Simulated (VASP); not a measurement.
Runs of VASP 6.6.1 on Cd3Pt7. The cell holds a slab with vacuum, 10 atoms: a = 4.011 Å, b = 4.011 Å, c = 23.021 Å, α = 90.00°, β = 90.00°, γ = 90.00°. 

| task | level | U | cell | smearing | atoms held fixed (from 0) | LDAUTYPE | hund's J | gap on the mesh (eV) | largest force (eV/Å) |
| --- | --- | --- | --- | --- | --- | --- | --- | --- | --- |
| work function | PBE | - | the (1 0 0) slab of CdPt3, cut from the database cell, not relaxed | gaussian 0.05 eV | - | - | - | none | (a) |
| single point | PBE | - | the (1 0 0) slab of CdPt3, cut from the database cell, not relaxed | fermi-dirac 0.05 eV | - | - | - | none | 1.08 |
| relaxation of the atoms | PBE+D4 | - | atoms relaxed from: the (1 0 0) slab of CdPt3, cut from the database cell, not relaxed | gaussian 0.05 eV | [0, 3, 4, 5] | - | - | none | - |
| relaxation of the atoms | RPBE+D3+U | Pt d U = 5.3 eV, J = 1.0 eV | atoms relaxed from: the (1 0 0) slab of CdPt3, cut from the database cell, not relaxed | gaussian 0.1 eV | [0, 3, 4, 5] | 2 | 1 | none | - |

Alike in all rows: potentials or basis VASP PAW PBE potentials, release 64 (Cd, Pt); no spin polarisation; k mesh 7 × 7 × 1; cutoff (eV) 520.

Question: Estimate the missing entries.

Answer: (a) 1.07.

Caveats: the PAW data sets were made with another functional, which shifts forces and pressure a little (some runs); U without spin polarisation on a metal has little footing (some runs); the U is typed as a test and isn't derived for this compound (some runs).

A k mesh can miss the band edges, and the runs leave out spin-orbit coupling on Cd, Pt.

A gap of «none» marks a metal or a gap under the smearing width.

Run times: 4 timed runs behind this took 3.3 to 25 min of wall time each, on one MPI rank of Intel Xeon 6975P-C (Granite Rapids). For example: PBE single point, 3.7 min; PBE+D4 relaxation, 19 min; RPBE+D3+U relaxation, 25 min. Launch command: `mpirun -np 1 vasp_std > vasp.out`. The times give a sense of scale, and aren't a controlled comparison. The hosts were shared, so the times are rough.
